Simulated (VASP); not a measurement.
Wanted: the native input for a VASP 6.6.1 run.

- Task: single point
- Functional: PBEsol
- Potentials or basis: VASP PAW PBE potentials, release 64 (Zn, Ni, N)
- Cutoff: 520 eV
- k mesh: 6 × 6 × 6
- Occupations: fermi-dirac, width 0.1 eV
- Spin: collinear spin, ferromagnetic start
- Starting moments: [0.0, 1.0, 1.0, 1.0, 0.0] μB
- Hubbard terms: Ni d U = 4.0 eV
- Dipole correction: no
- Further INCAR settings: ALGO = Normal; EDIFF = 1e-06; NBANDS = 36

The structure of ZnNi3N lies in POSCAR:

```
ZnNi3N
1.0
    3.7270130000      0.0000000000      0.0000000000
    0.0000000000      3.7270130000      0.0000000000
    0.0000000000      0.0000000000      3.7270130000
Zn Ni N
1 3 1
Direct
    0.0000000000      0.0000000000      0.0000000000
    0.0000000000      0.5000000000      0.5000000000
    0.5000000000      0.5000000000      0.0000000000
    0.5000000000      0.0000000000      0.5000000000
    0.5000000000      0.5000000000      0.5000000000
```

One way to write it, as run:

INCAR

```
PREC = Accurate
ENCUT = 520
EDIFF = 1E-6
ISMEAR = -1
SIGMA = 0.1
LREAL = F
LASPH = T
NELM = 150
ALGO = Normal
ISIF = 2
LWAVE = F
LCHARG = T
ISPIN = 2
MAGMOM = 0 1 1 1 0
LORBIT = 11
LMAXMIX = 4
LDAU = T
LDAUTYPE = 2
LDAUL = -1 2 -1
LDAUU = 0 4 0
LDAUJ = 0 0 0
LDAUPRINT = 1
GGA = PS
LELF = T
LVHAR = T
NBANDS = 36
```

KPOINTS

```
Automatic mesh
0
Gamma
  6 6 6
```

Potentials or basis: VASP PAW PBE potentials, release 64 (Zn, Ni, N).

Run with:

```sh
$ cat potpaw_PBE.64/Zn/POTCAR potpaw_PBE.64/Ni/POTCAR potpaw_PBE.64/N/POTCAR > POTCAR
$ mpirun -np 1 vasp_std > vasp.out
```

Results of the run:

- Pressure: -11.5 GPa
- Net moment: 0.00 μB per cell
- Valence electrons inside the program's atomic spheres: Zn 10.76; Ni 9.65; N 3.71

Caveat: the cell stands under tension; the moments typed at the start vanished in this run; the PAW data sets were made with another functional, which shifts forces and pressure a little.

Wall time 68 s on 1 thread of Intel(R) Xeon(R) Platinum 8259CL CPU @ 2.50GHz (Skylake/Cascade Lake), with other jobs on the host, peak memory 0.21 GiB.
